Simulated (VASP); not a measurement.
# ZrPbO3 (Amm2) in VASP: band structure with HSE06

Aim: the band structure of ZrPbO3 with HSE06.

Everything below comes from runs of VASP 6.6.1. Logs are shortened: lines on timing, memory, paths and dates and some standing lists are left out, and cuts for length are marked.

## (1) The cell of the first run

It takes space group Amm2 (No. 38, orthorhombic). Conventional cell: a = 4.117 Å, b = 5.862 Å, c = 5.993 Å, α = 90.00°, β = 90.00°, γ = 90.00°. Zr (site symmetry mm2) has 6 O at 2.02 to 2.20 Å within 2.7 Å. Within 3.1 Å of Pb (site symmetry mm2) lie 7 O at 2.36 to 3.00 Å. O (site symmetry m) has 2 Zr at 2.02 to 2.20 Å and 4 Pb at 2.64 to 3.31 Å and 8 O at 2.74 to 3.12 Å within 3.4 Å. O (site symmetry mm2) has 2 Zr at 2.08 Å and 3 Pb at 2.36 to 3.00 Å and 8 O at 2.85 to 3.02 Å within 3.1 Å.

## (2) Band structure, HSE06

Contents of POSCAR:

```
ZrPbO3
1.0
    4.1172500000      0.0000000000      0.0000000000
    0.0000000000      2.9310000000      2.9962600000
    0.0000000000     -2.9310000000      2.9962600000
Zr Pb O
1 1 3
Direct
    0.5000000000      0.5079900000      0.5079900000
    0.0000000000      0.9507700000      0.9507700000
    0.5000000000      0.0288800000      0.5617800000
    0.5000000000      0.5617800000      0.0288800000
    0.0000000000      0.5575800000      0.5575800000
```

Contents of INCAR.step1:

```
PREC = Accurate
ENCUT = 520
EDIFF = 1E-5
ISMEAR = 0
SIGMA = 0.02
LREAL = F
LASPH = T
NELM = 80
ALGO = Normal
ISIF = 2
LWAVE = T
LCHARG = F
LMAXMIX = 4
NBANDS = 30
GGA = PE
```

Contents of INCAR.step2:

```
PREC = Accurate
ENCUT = 520
EDIFF = 1E-6
ISMEAR = 0
SIGMA = 0.02
LREAL = F
LASPH = T
NELM = 80
ALGO = Normal
ISIF = 2
LWAVE = F
LCHARG = F
LMAXMIX = 4
GGA = PE
LHFCALC = T
HFSCREEN = 0.2
PRECFOCK = Fast
NBANDS = 30
ISTART = 1
```

Contents of KPOINTS:

```
regular mesh
0
Gamma
  4 4 4
```

Contents of KPOINTS_OPT:

```
path GXSRAZGYX1A1TY,ZT
8
line-mode
reciprocal
 0.0000000000  0.0000000000  0.0000000000  G
 0.0000000000  0.4892283542 -0.4892283542  X

 0.0000000000  0.4892283542 -0.4892283542  X
 0.0000000000  0.0000000000 -0.5000000000  S

 0.0000000000  0.0000000000 -0.5000000000  S
-0.5000000000  0.0000000000 -0.5000000000  R

-0.5000000000  0.0000000000 -0.5000000000  R
-0.5000000000  0.4892283542 -0.4892283542  A

-0.5000000000  0.4892283542 -0.4892283542  A
-0.5000000000  0.0000000000  0.0000000000  Z

-0.5000000000  0.0000000000  0.0000000000  Z
 0.0000000000  0.0000000000  0.0000000000  G

 0.0000000000  0.0000000000  0.0000000000  G
 0.0000000000 -0.5000000000 -0.5000000000  Y

 0.0000000000 -0.5000000000 -0.5000000000  Y
 0.0000000000 -0.4892283542 -0.5107716458  X1

 0.0000000000 -0.4892283542 -0.5107716458  X1
-0.5000000000 -0.4892283542 -0.5107716458  A1

-0.5000000000 -0.4892283542 -0.5107716458  A1
-0.5000000000 -0.5000000000 -0.5000000000  T

-0.5000000000 -0.5000000000 -0.5000000000  T
 0.0000000000 -0.5000000000 -0.5000000000  Y

-0.5000000000  0.0000000000  0.0000000000  Z
-0.5000000000 -0.5000000000 -0.5000000000  T
```

Potentials or basis: VASP PAW PBE potentials, release 64 (Zr_sv, Pb_d, O).

Started as:

```console
$ cat potpaw_PBE.64/Zr_sv/POTCAR potpaw_PBE.64/Pb_d/POTCAR potpaw_PBE.64/O/POTCAR > POTCAR
$ cp INCAR.step1 INCAR
$ mpirun -np 1 vasp_std > vasp.out
$ cp INCAR.step2 INCAR
$ mpirun -np 1 vasp_std > vasp.out
```

OUTCAR:

```text
PREC = Accurate
   ENCUT = 520
   EDIFF = 1E-6
   ISMEAR = 0
   LREAL = F
   LASPH = T
   NELM = 80
   ISIF = 2
   GGA = PE
   LHFCALC = T
   HFSCREEN = 0.2
   PRECFOCK = Fast
   ISTART = 1

 ion  position               nearest neighbor table
   1  0.500  0.508  0.508-   3 2.02   4 2.02   5 2.08   5 2.08   3 2.20   4 2.20   2 3.36   2 3.36
                             2 3.60   2 3.60   2 3.60   2 3.60   2 3.92   2 3.92
   2  0.000  0.951  0.951-   5 2.36   4 2.64   3 2.64   3 2.64   4 2.64   5 3.00   5 3.00   1 3.36
                             1 3.36   1 3.60   1 3.60   1 3.60   1 3.60   1 3.92   1 3.92
   3  0.500  0.029  0.562-   1 2.02   1 2.20   2 2.64   2 2.64
   4  0.500  0.562  0.029-   1 2.02   1 2.20   2 2.64   2 2.64
   5  0.000  0.558  0.558-   1 2.08   1 2.08   2 2.36   2 3.00   2 3.00

  LATTYP: Found a base centered orthorhombic cell.
 ALAT       =     5.8620000000
 B/A-ratio  =     1.0222654384
 C/A-ratio  =     0.7023626749

  Lattice vectors:

 A1 = (   0.0000000000,   2.9310000000,  -2.9962600000)
 A2 = (   0.0000000000,   2.9310000000,   2.9962600000)
 A3 = (   4.1172500000,   0.0000000000,   0.0000000000)

Analysis of symmetry for initial positions (statically):
=====================================================================
 Subroutine PRICEL returns:
 Original cell was already a primitive cell.

 Routine SETGRP: Setting up the symmetry group for a
 base centered orthorhombic supercell.

 Subroutine GETGRP returns: Found  4 space group operations
 (whereof  4 operations were pure point group operations)
 out of a pool of  8 trial point group operations.

The static configuration has the point symmetry C_2v.

Analysis of symmetry for dynamics (positions and initial velocities):
=====================================================================
 Subroutine PRICEL returns:
 Original cell was already a primitive cell.

 Routine SETGRP: Setting up the symmetry group for a
 base centered orthorhombic supercell.

 Subroutine GETGRP returns: Found  4 space group operations
 (whereof  4 operations were pure point group operations)
 out of a pool of  8 trial point group operations.

The dynamic configuration has the point symmetry C_2v.

 Subroutine INISYM returns: Found  4 space group operations
 (whereof  4 operations are pure point group operations),
 and found     1 'primitive' translations

----------------------------------------------------------------------------------------

                                     Primitive cell

  volume of cell :      72.3157

  direct lattice vectors                    reciprocal lattice vectors
     4.117250000  0.000000000  0.000000000     0.242880563  0.000000000  0.000000000
     0.000000000  2.931000000  2.996260000     0.000000000  0.170590242  0.166874704
     0.000000000 -2.931000000  2.996260000     0.000000000 -0.170590242  0.166874704

  length of vectors
     4.117250000  4.191459768  4.191459768     0.242880563  0.238638215  0.238638215

  position of ions in fractional coordinates (direct lattice)
     0.500000000  0.507990000  0.507990000
     0.000000000  0.950770000  0.950770000
     0.500000000  0.028880000  0.561780000
     0.500000000  0.561780000  0.028880000
     0.000000000  0.557580000  0.557580000

  ion indices of the primitive-cell ions
   primitive index   ion index
                 1           1
                 2           2
                 3           3
                 4           4
                 5           5

----------------------------------------------------------------------------------------

 KPOINTS: regular mesh

Automatic generation of k-mesh.
 Grid dimensions read from file:
 generate k-points for:    4    4    4

 Generating k-lattice:

  Cartesian coordinates                     Fractional coordinates (reciprocal lattice)
     0.060720141  0.000000000  0.000000000     0.250000000  0.000000000  0.000000000
     0.000000000  0.042647561  0.041718676     0.000000000  0.250000000  0.000000000
     0.000000000 -0.042647561  0.041718676     0.000000000  0.000000000  0.250000000

  Length of vectors
     0.060720141  0.059659554  0.059659554

  Shift w.r.t. Gamma in fractional coordinates (k-lattice)
     0.000000000  0.000000000  0.000000000

 Subroutine IBZKPT returns following result:
 ===========================================

 Found     21 irreducible k-points:

 Following reciprocal coordinates:
            Coordinates               Weight
  0.000000  0.000000  0.000000      1.000000
  0.250000  0.000000  0.000000      2.000000
  0.500000  0.000000  0.000000      1.000000
  0.000000  0.250000  0.000000      4.000000
  0.250000  0.250000  0.000000      8.000000
  0.500000  0.250000  0.000000      4.000000
[... 13 lines left out ...]
  0.250000  0.500000  0.500000      2.000000
  0.500000  0.500000  0.500000      1.000000
   k-points           NKPTS =     21   k-points in BZ     NKDIM =     64   number of bands    NBANDS=     30
   number of dos      NEDOS =    301   number of ions     NIONS =      5
   total plane-waves  NPLWV =  32768
   dimension x,y,z NGX =    32 NGY =   32 NGZ =   32
   dimension x,y,z NGXF=    64 NGYF=   64 NGZF=   64
   ions per type =               1   1   3
   NGX,Y,Z   is equivalent  to a cutoff of  12.92, 12.69, 12.69 a.u.
   NGXF,Y,Z  is equivalent  to a cutoff of  25.84, 25.38, 25.38 a.u.
 SYSTEM =  unknown system
   PREC   = accura    normal or accurate (medium, high low for compatibility)
   ISTART =      1    job   : 0-new  1-cont  2-samecut
   ICHARG =      0    charge: 1-file 2-atom 10-const
   ISPIN  =      1    spin polarized calculation?
   LNONCOLLINEAR =      F non collinear calculations
   LSORBIT =      F    spin-orbit coupling
   LASPH  =      T    aspherical Exc in radial PAW
   ENCUT  =  520.0 eV  38.22 Ry    6.18 a.u.   7.66  7.79  7.79*2*pi/ulx,y,z
   NELM   =     80;   NELMIN=  2; NELMDL=  0     # of ELM steps
   EDIFF  = 0.1E-05   stopping-criterion for ELM
   LREAL  =      F    real-space projection
   EDIFFG = 0.1E-04   stopping-criterion for IOM
   NSW    =      0    number of steps for IOM
   IBRION =     -1    ionic relax: 0-MD 1-quasi-New 2-CG
   NFREE  =      0    steps in history (QN), initial steepest desc. (CG)
   ISIF   =      2    stress and relaxation
   ISYM   =      3    0-nonsym 1-usesym 2-fastsym
   POTIM  = 0.5000    time-step for ionic-motion
   TEBEG  =    0.0;   TEEND  =   0.0 temperature during run
   PSTRESS=    0.0 pullay stress
   NELECT =      44.0000    total number of electrons
   NUPDOWN=      -1.0000    fix difference up-down
   EMIN   =  10.00;   EMAX   =-10.00  energy-range for DOS
   EFERMI =   0.00;   METHOD = LEGACY
   ISMEAR =     0;   SIGMA  =   0.02  broadening in eV -4-tet -1-fermi 0-gaus
   EFERMI_NEDOS =   21; number of points for ismear=-14 and -15
   IALGO  =     38    algorithm
   IMIX   =      1    mixing-type and parameters
     AMIX     =   0.40;   BMIX     =  1.00
     AMIX_MAG =   1.60;   BMIX_MAG =  1.00
  volume/ion in A,a.u.               =      14.46        97.60
  Fermi-wavevector in a.u.,A,eV,Ry     =   1.387229  2.621483 26.183116  1.924405
  Thomas-Fermi vector in A             =   2.511470
   LORBIT       =      0    0 simple, 1 ext, 2 COOP (PROOUT), +10 PAW based schemes
   GGA     = PE    functional components
   LHFCALC =     T    Hartree Fock is set to
   PRECFOCK=fast      Normal, Fast or Accurate (Low or Medium for compatibility)
   ENCUT4O =  -1.0   cutoff for four orbital integrals eV
   NKREDX  =     1    reduce k-point grid by
   NKREDY  =     1    reduce k-point grid by
   NKREDZ  =     1    reduce k-point grid by
   AEXX    =    0.2500 exact exchange contribution
   HFSCREEN=    0.2000 screening length (either q_TF or 0.3 A-1)
   HFSCREENC=   0.2000 screening length for correlation (either q_TF or 0.3 A-1)
   ENCUTFOCK=  -1.0 apply spherical cutoff to Coloumb kernel
   IVDW    =     0    specifies the selected vdW correction
   LEPSILON=     F    determine dielectric tensor
   LRPA    =     F    only Hartree local field effects (RPA)
 non-spin polarized calculation
 Gauss-broadening in eV      SIGMA  =   0.02
  energy-cutoff  :      520.00
  volume of cell :       72.32
 maximum number of plane-waves:      1970
 NGX is ok and might be reduce to    32
  NGX = 18; NGY = 18; NGZ = 18

 number of electron      44.0000004 magnetization

 Free energy of the ion-electron system (eV)
  ---------------------------------------------------
  ext. energy  EPLUGINS =         0.00000000
  ---------------------------------------------------
  free energy    TOTEN  =       -47.87116074 eV

  energy without entropy =      -47.87116074  energy(sigma->0) =      -47.87116074

 E-fermi :   4.9982     XC(G=0):  -8.9140

 val. band max:        4.8232374055   @ k =   0.5000   0.0000   0.0000
 cond. band min:       8.5146872015   @ k =   0.0000   0.5000   0.0000
 fundamental gap:      3.6914497960
 Fermi energy:         4.9981891694

 k-point     1 :       0.0000    0.0000    0.0000
  band No.  band energies     occupation
      1     -45.7353      2.00000
      2     -22.5561      2.00000
      3     -22.5551      2.00000
      4     -22.5121      2.00000
      5     -14.4922      2.00000
      6     -13.8660      2.00000
[... 22 lines left out ...]
     29      13.6101      0.00000
     30      13.6920      0.00000

 k-point     2 :       0.2500    0.0000    0.0000
  band No.  band energies     occupation
      1     -45.7328      2.00000
      2     -22.7455      2.00000
      3     -22.5509      2.00000
      4     -22.5024      2.00000
      5     -14.0919      2.00000
      6     -13.6667      2.00000
[... 22 lines left out ...]
     29      13.5785      0.00000
     30      14.8399      0.00000

 k-point     3 :       0.5000    0.0000    0.0000
  band No.  band energies     occupation
      1     -45.7304      2.00000
      2     -22.9178      2.00000
      3     -22.5457      2.00000
      4     -22.4965      2.00000
      5     -13.9016      2.00000
      6     -13.5099      2.00000
[... 22 lines left out ...]
     29      13.5469      0.00000
     30      15.3174      0.00000

 k-point     4 :       0.0000    0.2500    0.0000
  band No.  band energies     occupation
      1     -45.7335      2.00000
      2     -22.6867      2.00000
      3     -22.5508      2.00000
      4     -22.5255      2.00000
      5     -14.3925      2.00000
      6     -13.7173      2.00000
[... 517 lines left out ...]
     29      14.3866      0.00000
     30      17.0081      0.00000

 k-point    20 :       0.2500    0.5000    0.5000
  band No.  band energies     occupation
      1     -45.7255      2.00000
      2     -22.8158      2.00000
      3     -22.7933      2.00000
      4     -22.7168      2.00000
      5     -13.8183      2.00000
      6     -12.8465      2.00000
[... 22 lines left out ...]
     29      15.5334      0.00000
     30      16.7278      0.00000

 k-point    21 :       0.5000    0.5000    0.5000
  band No.  band energies     occupation
      1     -45.7231      2.00000
      2     -22.8954      2.00000
      3     -22.8104      2.00000
      4     -22.7783      2.00000
      5     -13.3140      2.00000
      6     -12.8655      2.00000
[... 22 lines left out ...]
     29      15.7283      0.00000
     30      16.1446      0.00000

------------------------ aborting loop because EDIFF is reached ----------------------------------------

  FORCE on cell =-STRESS in cart. coord.  units (eV):
  Direction    XX          YY          ZZ          XY          YZ          ZX
  --------------------------------------------------------------------------------------
  -------------------------------------------------------------------------------------
  Total        0.5443775      0.5650153      0.2666048      0.0000000      0.0000000      0.0000000
  in kB       12.0608573     12.5180939      5.9067139      0.0000000      0.0000000      0.0000000
  external PRESSURE =      10.1618883 kB  Pullay stress =       0.0000000 kB

 VOLUME and BASIS-vectors are now :
 -----------------------------------------------------------------------------
  energy-cutoff  :      520.00
  volume of cell :       72.32
      direct lattice vectors                 reciprocal lattice vectors
     4.117250000  0.000000000  0.000000000     0.242880563  0.000000000  0.000000000
     0.000000000  2.931000000  2.996260000     0.000000000  0.170590242  0.166874704
     0.000000000 -2.931000000  2.996260000     0.000000000 -0.170590242  0.166874704

 POSITION                                       TOTAL-FORCE (eV/Angst)
 -----------------------------------------------------------------------------------
      2.05863      0.00000      3.04414         0.000000     -0.000000      0.004093
      0.00000      0.00000      5.69751         0.000000     -0.000000     -0.113084
      2.05863     -1.56193      1.76977         0.000000      0.057614      0.038543
      2.05863      1.56193      1.76977         0.000000     -0.057614      0.038543
      0.00000      0.00000      3.34131         0.000000     -0.000000      0.031904
 -----------------------------------------------------------------------------------
    total drift:                                0.000001     -0.000001     -0.002425

  FREE ENERGIE OF THE ION-ELECTRON SYSTEM (eV)
  ---------------------------------------------------
  free  energy   TOTEN  =       -47.8711607351 eV

  energy  without entropy=      -47.8711607351  energy(sigma->0) =      -47.87116074
```

Wall time 1.9 h (1 thread of Intel Xeon 6975P-C (Granite Rapids), shared host); peak memory 0.41 GiB.

What came out:

| Property | Result |
| --- | --- |
| Free energy | -47.8712 eV |
| Pressure | 1.0 GPa |
| Largest force | 0.113 eV/Å |
| Band gap on the k mesh | 3.69 eV (least direct gap 3.98 eV) |
| Band gap along the path | 3.69 eV (least direct gap 3.98 eV) |

Forces in eV/Å, atoms in the order of the input:
```
Zr   0.000  0.000  0.004
Pb   0.000  0.000 -0.113
O    0.000  0.058  0.039
O    0.000 -0.058  0.039
O    0.000  0.000  0.032
```

Stress tensor (GPa, compression positive):
```
1.21 0.00 0.00
0.00 1.25 0.00
0.00 0.00 0.59
```

Levels at the corners of the path, in eV from the valence-band top:
```csv
point,band 18,band 19,band 20,band 21,band 22,band 23,band 24,band 25,band 26,band 27
Γ,-1.72,-1.70,-1.68,-1.59,-1.14,4.74,5.25,5.44,6.69,7.80
X,-3.08,-2.63,-1.63,-1.06,-0.64,5.63,5.89,6.08,6.83,7.52
X,-3.08,-2.63,-1.63,-1.06,-0.64,5.63,5.89,6.08,6.83,7.52
S,-2.15,-2.12,-1.61,-1.26,-0.29,3.69,5.08,6.50,6.67,8.06
S,-2.15,-2.12,-1.61,-1.26,-0.29,3.69,5.08,6.50,6.67,8.06
R,-2.90,-2.58,-1.38,-1.29,-0.79,5.72,5.94,6.11,6.91,7.02
R,-2.90,-2.58,-1.38,-1.29,-0.79,5.72,5.94,6.11,6.91,7.02
A,-4.43,-3.54,-0.86,-0.75,-0.55,7.18,7.30,7.37,7.94,8.01
A,-4.43,-3.54,-0.86,-0.75,-0.55,7.18,7.30,7.37,7.94,8.01
Z,-2.22,-2.21,-1.74,-1.17,0.00,4.23,5.60,6.26,6.33,7.98
Z,-2.22,-2.21,-1.74,-1.17,0.00,4.23,5.60,6.26,6.33,7.98
Γ,-1.72,-1.70,-1.68,-1.59,-1.14,4.74,5.25,5.44,6.69,7.80
Γ,-1.72,-1.70,-1.68,-1.59,-1.14,4.74,5.25,5.44,6.69,7.80
Y,-3.08,-2.63,-1.63,-1.06,-0.64,5.63,5.89,6.08,6.83,7.52
Y,-3.08,-2.63,-1.63,-1.06,-0.64,5.63,5.89,6.08,6.83,7.52
X1,-3.08,-2.63,-1.63,-1.06,-0.64,5.63,5.89,6.08,6.83,7.52
X1,-3.08,-2.63,-1.63,-1.06,-0.64,5.63,5.89,6.08,6.83,7.52
A1,-4.43,-3.54,-0.86,-0.75,-0.55,7.18,7.30,7.37,7.94,8.01
A1,-4.43,-3.54,-0.86,-0.75,-0.55,7.18,7.30,7.37,7.94,8.01
T,-4.44,-3.55,-0.86,-0.75,-0.54,7.20,7.29,7.37,7.94,8.01
T,-4.44,-3.55,-0.86,-0.75,-0.54,7.20,7.29,7.37,7.94,8.01
Y,-3.08,-2.63,-1.63,-1.06,-0.64,5.63,5.89,6.08,6.83,7.52
Z,-2.22,-2.21,-1.74,-1.17,0.00,4.23,5.60,6.26,6.33,7.98
T,-4.44,-3.55,-0.86,-0.75,-0.54,7.20,7.29,7.37,7.94,8.01
```

Caveat: the PAW data sets were made with another functional, which shifts forces and pressure a little; spin-orbit coupling is left out, which moves the levels of the heavy elements.
